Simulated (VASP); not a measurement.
# Ga: accuracy against cost in the plane-wave cutoff and smearing, part 3 of 4

Aim: find what the plane-wave cutoff and smearing change for Ga, and what they cost. The atoms are off their equilibrium sites, so that forces can be compared too. The series runs use PBE. The atoms of the start are displaced at random from the sites of a Cmce cell.

VASP 6.6.1; PBE; plane waves and PAW (Ga_d).

Still holding for the runs below: The k-mesh is coarse for a metal.

So far. Step 13 (Smearing: ISMEAR = 0, SIGMA = 0.1): Against the run before the energy at zero width moves by -0.06 meV an atom and the pressure by -0.05 GPa, after 13 cycles in 9.4 s. The entropy term T·S comes to 1.18 meV an atom in size.

### Step 14. Smearing: ISMEAR = 0, SIGMA = 0.2

Input file INCAR:

```
SYSTEM = Ga
PREC = Accurate
ENCUT = 400
EDIFF = 1E-06
NELM = 100
ISMEAR = 0
SIGMA = 0.2
LREAL = .FALSE.
ALGO = Normal
GGA = PE
NBANDS = 32
LORBIT = 11
LWAVE = .FALSE.
LCHARG = .FALSE.
KPAR = 4
ISIF = 2
```

Input file POSCAR:

```
Ga
1.0
    2.2553500000     -3.8224000000      0.0000000000
    2.2553500000      3.8224000000      0.0000000000
    0.0000000000      0.0000000000      4.5167000000
Ga
4
Direct
    0.8465760000      0.1461030000      0.9272390000
    0.3506210000      0.6505590000      0.5838890000
    0.1452230000      0.8364090000      0.0772870000
    0.6538620000      0.3430460000      0.4257730000
```

Input file KPOINTS:

```
Automatic mesh
0
Gamma
5 5 4
0 0 0
```

Potentials, in the order of the species: Ga_d (PBE family, release 64).

Command:

```console
mpirun -np 4 vasp_std
```

The program printed:

```text
[... set-up lines as in an earlier step ...]
 entering main loop
       N       E                     dE             d eps       ncg     rms          rms(c)
DAV:   1     0.327637702768E+03    0.32764E+03   -0.22457E+04  3328   0.266E+03
DAV:   2     0.254861143692E+02   -0.30215E+03   -0.29623E+03  3408   0.505E+02
DAV:   3    -0.107649142616E+02   -0.36251E+02   -0.35954E+02  3720   0.139E+02
DAV:   4    -0.117343053247E+02   -0.96939E+00   -0.96860E+00  3624   0.274E+01
[...]
DAV:  11    -0.116542515965E+02   -0.10179E-04   -0.10814E-04  4256   0.140E-01    0.557E-03
DAV:  12    -0.116542526145E+02   -0.10180E-05   -0.16359E-05  3688   0.997E-02    0.266E-03
DAV:  13    -0.116542526906E+02   -0.76048E-07   -0.29795E-06  2488   0.612E-02
   1 F= -.11654253E+02 E0= -.11647463E+02  d E =-.135789E-01
```

It took 9.4 s on 4 MPI ranks of Intel Xeon 6975P-C (Granite Rapids), shared host; peak memory 0.79 GiB; 35 s of CPU time.

OUTCAR, selected parts (step 14):

```text
  Total        0.4870474      1.8504098      0.3426791      0.0448276      0.0341555     -0.0195898
  in kB       10.0202948     38.0695013      7.0501268      0.9222631      0.7027003     -0.4030307
  external PRESSURE =      18.3799743 kB  Pullay stress =       0.0000000 kB

 POSITION                                       TOTAL-FORCE (eV/Angst)
 -----------------------------------------------------------------------------------
      2.23884     -2.67749      4.18806         0.007815      0.585273     -0.164359
      2.25801      1.14648      2.63725        -0.013522      0.474537      0.044145
      2.21392      2.64199      0.34908         0.065863     -0.590530      0.246520
      2.24838     -1.18806      1.92309        -0.060156     -0.469280     -0.126306
 -----------------------------------------------------------------------------------
    total drift:                               -0.000058     -0.000184     -0.001217

  FREE ENERGIE OF THE ION-ELECTRON SYSTEM (eV)
  ---------------------------------------------------
  free  energy   TOTEN  =       -11.6542526906 eV

  energy  without entropy=      -11.6406737720  energy(sigma->0) =      -11.64746323

[... 2 parts as in an earlier step ...]

[... 1 further part left out ...]
[key lines of the parts left out:]
E-fermi :   5.1578
```

Against the run before the energy at zero width moves by -0.34 meV an atom and the pressure by -0.06 GPa, after 13 cycles in 9.4 s. The entropy term T·S comes to 3.39 meV an atom in size.

### Step 15. Smearing: ISMEAR = 0, SIGMA = 0.5

INCAR, as its differences from that of step 14:

```diff
@@ -6,3 +6,3 @@
 ISMEAR = 0
-SIGMA = 0.2
+SIGMA = 0.5
 LREAL = .FALSE.
```

POSCAR is that of step 14.

KPOINTS is that of step 14.

Command:

```console
mpirun -np 4 vasp_std
```

The program printed:

```text
[... set-up lines as in an earlier step ...]
 entering main loop
       N       E                     dE             d eps       ncg     rms          rms(c)
DAV:   1     0.327589030235E+03    0.32759E+03   -0.22457E+04  3328   0.266E+03
DAV:   2     0.254401599340E+02   -0.30215E+03   -0.29628E+03  3408   0.506E+02
DAV:   3    -0.108009619922E+02   -0.36241E+02   -0.35935E+02  3720   0.139E+02
DAV:   4    -0.117696603984E+02   -0.96870E+00   -0.96774E+00  3624   0.274E+01
[...]
DAV:  11    -0.116899239531E+02   -0.87313E-05   -0.82151E-05  4952   0.138E-01    0.519E-03
DAV:  12    -0.116899248167E+02   -0.86358E-06   -0.14541E-05  4752   0.713E-02    0.166E-03
DAV:  13    -0.116899253062E+02   -0.48950E-06   -0.65866E-06  3384   0.325E-02
   1 F= -.11689925E+02 E0= -.11643709E+02  d E =-.924327E-01
```

Run time: 9.6 s. Hardware: 4 MPI ranks; peak memory 0.78 GiB.

From OUTCAR (step 15):

```text
  Total        0.5195012      1.9903310      0.3854853      0.0392479      0.0490955     -0.0204430
  in kB       10.6879848     40.9481758      7.9308012      0.8074684      1.0100697     -0.4205848
  external PRESSURE =      19.8556539 kB  Pullay stress =       0.0000000 kB

 POSITION                                       TOTAL-FORCE (eV/Angst)
 -----------------------------------------------------------------------------------
      2.23884     -2.67749      4.18806         0.003951      0.576869     -0.163057
      2.25801      1.14648      2.63725        -0.019386      0.469491      0.045496
      2.21392      2.64199      0.34908         0.071695     -0.582215      0.249900
      2.24838     -1.18806      1.92309        -0.056261     -0.464145     -0.132339
 -----------------------------------------------------------------------------------
    total drift:                               -0.000069     -0.000302     -0.001360

  FREE ENERGIE OF THE ION-ELECTRON SYSTEM (eV)
  ---------------------------------------------------
  free  energy   TOTEN  =       -11.6899253062 eV

  energy  without entropy=      -11.5974926097  energy(sigma->0) =      -11.64370896

[... 2 parts as in an earlier step ...]

[... 1 further part left out ...]
[key lines of the parts left out:]
E-fermi :   5.1684
```

Against the run before the energy at zero width moves by +0.94 meV an atom and the pressure by +0.15 GPa, after 13 cycles in 9.6 s. The entropy term T·S comes to 23.11 meV an atom in size.

### Step 16. Smearing: ISMEAR = 2, SIGMA = 0.01

INCAR, as its differences from that of step 15:

```diff
@@ -5,4 +5,4 @@
 NELM = 100
-ISMEAR = 0
-SIGMA = 0.5
+ISMEAR = 2
+SIGMA = 0.01
 LREAL = .FALSE.
```

POSCAR is that of step 15.

KPOINTS is that of step 15.

Command:

```console
mpirun -np 4 vasp_std
```

The program printed:

```text
[... set-up lines as in an earlier step ...]
 entering main loop
       N       E                     dE             d eps       ncg     rms          rms(c)
DAV:   1     0.327646068007E+03    0.32765E+03   -0.22457E+04  3328   0.266E+03
DAV:   2     0.254962002025E+02   -0.30215E+03   -0.29616E+03  3408   0.505E+02
DAV:   3    -0.107555155736E+02   -0.36252E+02   -0.35963E+02  3720   0.139E+02
DAV:   4    -0.117257154818E+02   -0.97020E+00   -0.96944E+00  3624   0.274E+01
[...]
DAV:  12    -0.116458442696E+02   -0.72696E-06   -0.12353E-05  4600   0.806E-02    0.165E-03
DAV:  13    -0.116458450903E+02   -0.82064E-06   -0.10838E-05  3464   0.419E-02    0.144E-03
DAV:  14    -0.116458449918E+02    0.98455E-07   -0.57196E-07  1800   0.272E-02
   1 F= -.11645845E+02 E0= -.11645847E+02  d E =0.672267E-05
```

The job ended after 10 s (4 MPI ranks; peak memory 0.75 GiB).

Parts of OUTCAR (step 16):

```text
  Total        0.5124648      1.9346380      0.5417943      0.0485636      0.0473168     -0.0536808
  in kB       10.5432201     39.8023741     11.1466335      0.9991255      0.9734744     -1.1044044
  external PRESSURE =      20.4974093 kB  Pullay stress =       0.0000000 kB

 POSITION                                       TOTAL-FORCE (eV/Angst)
 -----------------------------------------------------------------------------------
      2.23884     -2.67749      4.18806         0.002828      0.564690     -0.148808
      2.25801      1.14648      2.63725        -0.018800      0.453913      0.011897
      2.21392      2.64199      0.34908         0.063838     -0.569969      0.245187
      2.24838     -1.18806      1.92309        -0.047866     -0.448635     -0.108276
 -----------------------------------------------------------------------------------
    total drift:                               -0.000071     -0.000303     -0.001376

  FREE ENERGIE OF THE ION-ELECTRON SYSTEM (eV)
  ---------------------------------------------------
  free  energy   TOTEN  =       -11.6458449918 eV

  energy  without entropy=      -11.6458517145  energy(sigma->0) =      -11.64584667

[... 2 parts as in an earlier step ...]

[... 1 further part left out ...]
[key lines of the parts left out:]
E-fermi :   5.1456
```

Against the first of the series the energy at zero width stays within 0.01 meV an atom and the pressure within 0.01 GPa, after 14 cycles in 10 s. The entropy term T·S comes to 0.00 meV an atom in size.

### Step 17. Smearing: ISMEAR = 2, SIGMA = 0.05

INCAR, as its differences from that of step 16:

```diff
@@ -6,3 +6,3 @@
 ISMEAR = 2
-SIGMA = 0.01
+SIGMA = 0.05
 LREAL = .FALSE.
```

POSCAR is that of step 16.

KPOINTS is that of step 16.

Command:

```console
mpirun -np 4 vasp_std
```

The program printed:

```text
[... set-up lines as in an earlier step ...]
 entering main loop
       N       E                     dE             d eps       ncg     rms          rms(c)
DAV:   1     0.327645952175E+03    0.32765E+03   -0.22457E+04  3328   0.266E+03
DAV:   2     0.254963462304E+02   -0.30215E+03   -0.29615E+03  3408   0.505E+02
DAV:   3    -0.107557078060E+02   -0.36252E+02   -0.35965E+02  3720   0.139E+02
DAV:   4    -0.117257029054E+02   -0.97000E+00   -0.96921E+00  3624   0.274E+01
[...]
DAV:  12    -0.116458274467E+02   -0.38006E-06   -0.11186E-05  5064   0.103E-01    0.136E-03
DAV:  13    -0.116458286598E+02   -0.12131E-05   -0.13354E-05  3328   0.363E-02    0.107E-03
DAV:  14    -0.116458286416E+02    0.18148E-07   -0.59950E-07  1776   0.174E-02
   1 F= -.11645829E+02 E0= -.11645817E+02  d E =-.459285E-04
```

Wall time 10 s (4 MPI ranks); peak memory 0.78 GiB.

Parts of OUTCAR (step 17):

```text
  Total        0.5462087      1.9489014      0.5175324      0.0572921      0.0458020     -0.0482691
  in kB       11.2374524     40.0958230     10.6474793      1.1787020      0.9423104     -0.9930664
  external PRESSURE =      20.6602516 kB  Pullay stress =       0.0000000 kB

 POSITION                                       TOTAL-FORCE (eV/Angst)
 -----------------------------------------------------------------------------------
      2.23884     -2.67749      4.18806         0.010538      0.570211     -0.149156
      2.25801      1.14648      2.63725        -0.013316      0.452212      0.019556
      2.21392      2.64199      0.34908         0.058447     -0.575606      0.239538
      2.24838     -1.18806      1.92309        -0.055669     -0.446816     -0.109937
 -----------------------------------------------------------------------------------
    total drift:                               -0.000101     -0.000375     -0.001311

  FREE ENERGIE OF THE ION-ELECTRON SYSTEM (eV)
  ---------------------------------------------------
  free  energy   TOTEN  =       -11.6458286416 eV

  energy  without entropy=      -11.6457827131  energy(sigma->0) =      -11.64581716

[... 2 parts as in an earlier step ...]

[... 1 further part left out ...]
[key lines of the parts left out:]
E-fermi :   5.1554
```

Against the run before the energy at zero width moves by +0.01 meV an atom and the pressure by +0.02 GPa, after 14 cycles in 10 s. The entropy term T·S comes to 0.01 meV an atom in size.

### Step 18. Smearing: ISMEAR = 2, SIGMA = 0.1

INCAR, as its differences from that of step 17:

```diff
@@ -6,3 +6,3 @@
 ISMEAR = 2
-SIGMA = 0.05
+SIGMA = 0.1
 LREAL = .FALSE.
```

POSCAR is that of step 17.

KPOINTS is that of step 17.

Command:

```console
mpirun -np 4 vasp_std
```

The program printed:

```text
[... set-up lines as in an earlier step ...]
 entering main loop
       N       E                     dE             d eps       ncg     rms          rms(c)
DAV:   1     0.327645901532E+03    0.32765E+03   -0.22457E+04  3328   0.266E+03
DAV:   2     0.254966550115E+02   -0.30215E+03   -0.29617E+03  3408   0.505E+02
DAV:   3    -0.107558911372E+02   -0.36253E+02   -0.35965E+02  3720   0.139E+02
DAV:   4    -0.117258512345E+02   -0.96996E+00   -0.96917E+00  3624   0.274E+01
[...]
DAV:  11    -0.116458539911E+02   -0.95009E-05   -0.11649E-04  4016   0.181E-01    0.631E-03
DAV:  12    -0.116458556578E+02   -0.16667E-05   -0.24269E-05  3544   0.136E-01    0.306E-03
DAV:  13    -0.116458560550E+02   -0.39721E-06   -0.61830E-06  3568   0.716E-02
   1 F= -.11645856E+02 E0= -.11645798E+02  d E =-.231713E-03
```

Run time: 9.2 s. Hardware: 4 MPI ranks; peak memory 0.8 GiB; 35 s of CPU time.

Parts of OUTCAR (step 18):

```text
  Total        0.4995027      1.8950613      0.4460467      0.0603624      0.0273654     -0.0362214
  in kB       10.2765439     38.9881405      9.1767639      1.2418685      0.5630043     -0.7452038
  external PRESSURE =      19.4804828 kB  Pullay stress =       0.0000000 kB

 POSITION                                       TOTAL-FORCE (eV/Angst)
 -----------------------------------------------------------------------------------
      2.23884     -2.67749      4.18806         0.018356      0.574969     -0.150160
      2.25801      1.14648      2.63725        -0.005188      0.451179      0.032381
      2.21392      2.64199      0.34908         0.051815     -0.580318      0.230056
      2.24838     -1.18806      1.92309        -0.064983     -0.445830     -0.112278
 -----------------------------------------------------------------------------------
    total drift:                               -0.000069     -0.000308     -0.001184

  FREE ENERGIE OF THE ION-ELECTRON SYSTEM (eV)
  ---------------------------------------------------
  free  energy   TOTEN  =       -11.6458560550 eV

  energy  without entropy=      -11.6456243418  energy(sigma->0) =      -11.64579813

[... 2 parts as in an earlier step ...]

[... 1 further part left out ...]
[key lines of the parts left out:]
E-fermi :   5.1537
```

Against the run before the energy at zero width stays within 0.01 meV an atom; the pressure moves by -0.12 GPa, after 13 cycles in 9.2 s. The entropy term T·S comes to 0.06 meV an atom in size.

### Step 19. Smearing: ISMEAR = 2, SIGMA = 0.2

INCAR, as its differences from that of step 18:

```diff
@@ -6,3 +6,3 @@
 ISMEAR = 2
-SIGMA = 0.1
+SIGMA = 0.2
 LREAL = .FALSE.
```

POSCAR is that of step 18.

KPOINTS is that of step 18.

Command:

```console
mpirun -np 4 vasp_std
```

The program printed:

```text
[... set-up lines as in an earlier step ...]
 entering main loop
       N       E                     dE             d eps       ncg     rms          rms(c)
DAV:   1     0.327646745129E+03    0.32765E+03   -0.22457E+04  3328   0.266E+03
DAV:   2     0.254965691550E+02   -0.30215E+03   -0.29619E+03  3408   0.505E+02
DAV:   3    -0.107571204369E+02   -0.36254E+02   -0.35964E+02  3720   0.139E+02
DAV:   4    -0.117268798267E+02   -0.96976E+00   -0.96900E+00  3624   0.274E+01
[...]
DAV:  11    -0.116468586520E+02   -0.11122E-04   -0.13347E-04  4048   0.187E-01    0.628E-03
DAV:  12    -0.116468601825E+02   -0.15305E-05   -0.24547E-05  3576   0.143E-01    0.277E-03
DAV:  13    -0.116468608726E+02   -0.69009E-06   -0.80358E-06  3992   0.580E-02
   1 F= -.11646861E+02 E0= -.11646125E+02  d E =-.294401E-02
```

The job ended after 9.2 s (4 MPI ranks; peak memory 0.79 GiB; 35 s of CPU time).

From OUTCAR (step 19):

```text
  Total        0.4925517      1.8900814      0.3943604      0.0532437      0.0225980     -0.0255139
  in kB       10.1335383     38.8856873      8.1133936      1.0954127      0.4649221     -0.5249113
  external PRESSURE =      19.0442064 kB  Pullay stress =       0.0000000 kB

 POSITION                                       TOTAL-FORCE (eV/Angst)
 -----------------------------------------------------------------------------------
      2.23884     -2.67749      4.18806         0.014596      0.576267     -0.158034
      2.25801      1.14648      2.63725        -0.008064      0.456711      0.040308
      2.21392      2.64199      0.34908         0.057601     -0.581233      0.233494
      2.24838     -1.18806      1.92309        -0.064133     -0.451746     -0.115768
 -----------------------------------------------------------------------------------
    total drift:                               -0.000154     -0.000288     -0.001213

  FREE ENERGIE OF THE ION-ELECTRON SYSTEM (eV)
  ---------------------------------------------------
  free  energy   TOTEN  =       -11.6468608726 eV

  energy  without entropy=      -11.6439168646  energy(sigma->0) =      -11.64612487

[... 2 parts as in an earlier step ...]

[... 1 further part left out ...]
[key lines of the parts left out:]
E-fermi :   5.1505
```

Against the run before the energy at zero width moves by -0.08 meV an atom and the pressure by -0.04 GPa, after 13 cycles in 9.2 s. The entropy term T·S comes to 0.74 meV an atom in size.

### Step 20. Smearing: ISMEAR = 2, SIGMA = 0.5

INCAR, as its differences from that of step 19:

```diff
@@ -6,3 +6,3 @@
 ISMEAR = 2
-SIGMA = 0.2
+SIGMA = 0.5
 LREAL = .FALSE.
```

POSCAR is that of step 19.

KPOINTS is that of step 19.

Command:

```console
mpirun -np 4 vasp_std
```

The program printed:

```text
[... set-up lines as in an earlier step ...]
 entering main loop
       N       E                     dE             d eps       ncg     rms          rms(c)
DAV:   1     0.327647041303E+03    0.32765E+03   -0.22457E+04  3328   0.266E+03
DAV:   2     0.254943241393E+02   -0.30215E+03   -0.29625E+03  3408   0.505E+02
DAV:   3    -0.107594881734E+02   -0.36254E+02   -0.35963E+02  3720   0.139E+02
DAV:   4    -0.117288590749E+02   -0.96937E+00   -0.96857E+00  3624   0.274E+01
[...]
DAV:  11    -0.116486398488E+02   -0.91445E-05   -0.89200E-05  4776   0.137E-01    0.522E-03
DAV:  12    -0.116486406959E+02   -0.84708E-06   -0.14361E-05  4240   0.777E-02    0.195E-03
DAV:  13    -0.116486410513E+02   -0.35540E-06   -0.49395E-06  3256   0.392E-02
   1 F= -.11648641E+02 E0= -.11648595E+02  d E =-.183814E-03
```

Wall time 9.6 s (4 MPI ranks); peak memory 0.79 GiB; 36 s of CPU time.

From OUTCAR (step 20):

```text
  Total        0.5457138      1.7641557      0.2861422      0.0425406      0.0398813     -0.0183192
  in kB       11.2272703     36.2949481      5.8869614      0.8752109      0.8204995     -0.3768910
  external PRESSURE =      17.8030599 kB  Pullay stress =       0.0000000 kB

 POSITION                                       TOTAL-FORCE (eV/Angst)
 -----------------------------------------------------------------------------------
      2.23884     -2.67749      4.18806         0.005734      0.600851     -0.168055
      2.25801      1.14648      2.63725        -0.015488      0.492536      0.048274
      2.21392      2.64199      0.34908         0.068636     -0.606557      0.253988
      2.24838     -1.18806      1.92309        -0.058881     -0.486830     -0.134207
 -----------------------------------------------------------------------------------
    total drift:                               -0.000093     -0.000325     -0.001380

  FREE ENERGIE OF THE ION-ELECTRON SYSTEM (eV)
  ---------------------------------------------------
  free  energy   TOTEN  =       -11.6486410513 eV

  energy  without entropy=      -11.6484572377  energy(sigma->0) =      -11.64859510

[... 2 parts as in an earlier step ...]

[... 1 further part left out ...]
[key lines of the parts left out:]
E-fermi :   5.1789
```

Against the run before the energy at zero width moves by -0.62 meV an atom and the pressure by -0.12 GPa, after 13 cycles in 9.6 s. The entropy term T·S comes to 0.05 meV an atom in size.

(Part 3 of 4 ends here.)

[Lines on the potential files, build, host, timing and source positions are cut from VASP's logs without a mark.]

[Logs are printed without paths, hosts, clocks, repeated set-up lines and the standing remarks that a program may print on its own settings, such as how far it seeks lower states.]

[Hosts, paths, dates, database ids (printed as entryN), source tags and the programs' standing remarks are cut or masked in the printed files.]

[A measured line is paired with the nearest computed mode of its activity, which favours agreement.]

[In band tables of VASP the shares of atoms and orbitals are scaled to a sum of 1 inside the atoms' spheres.]
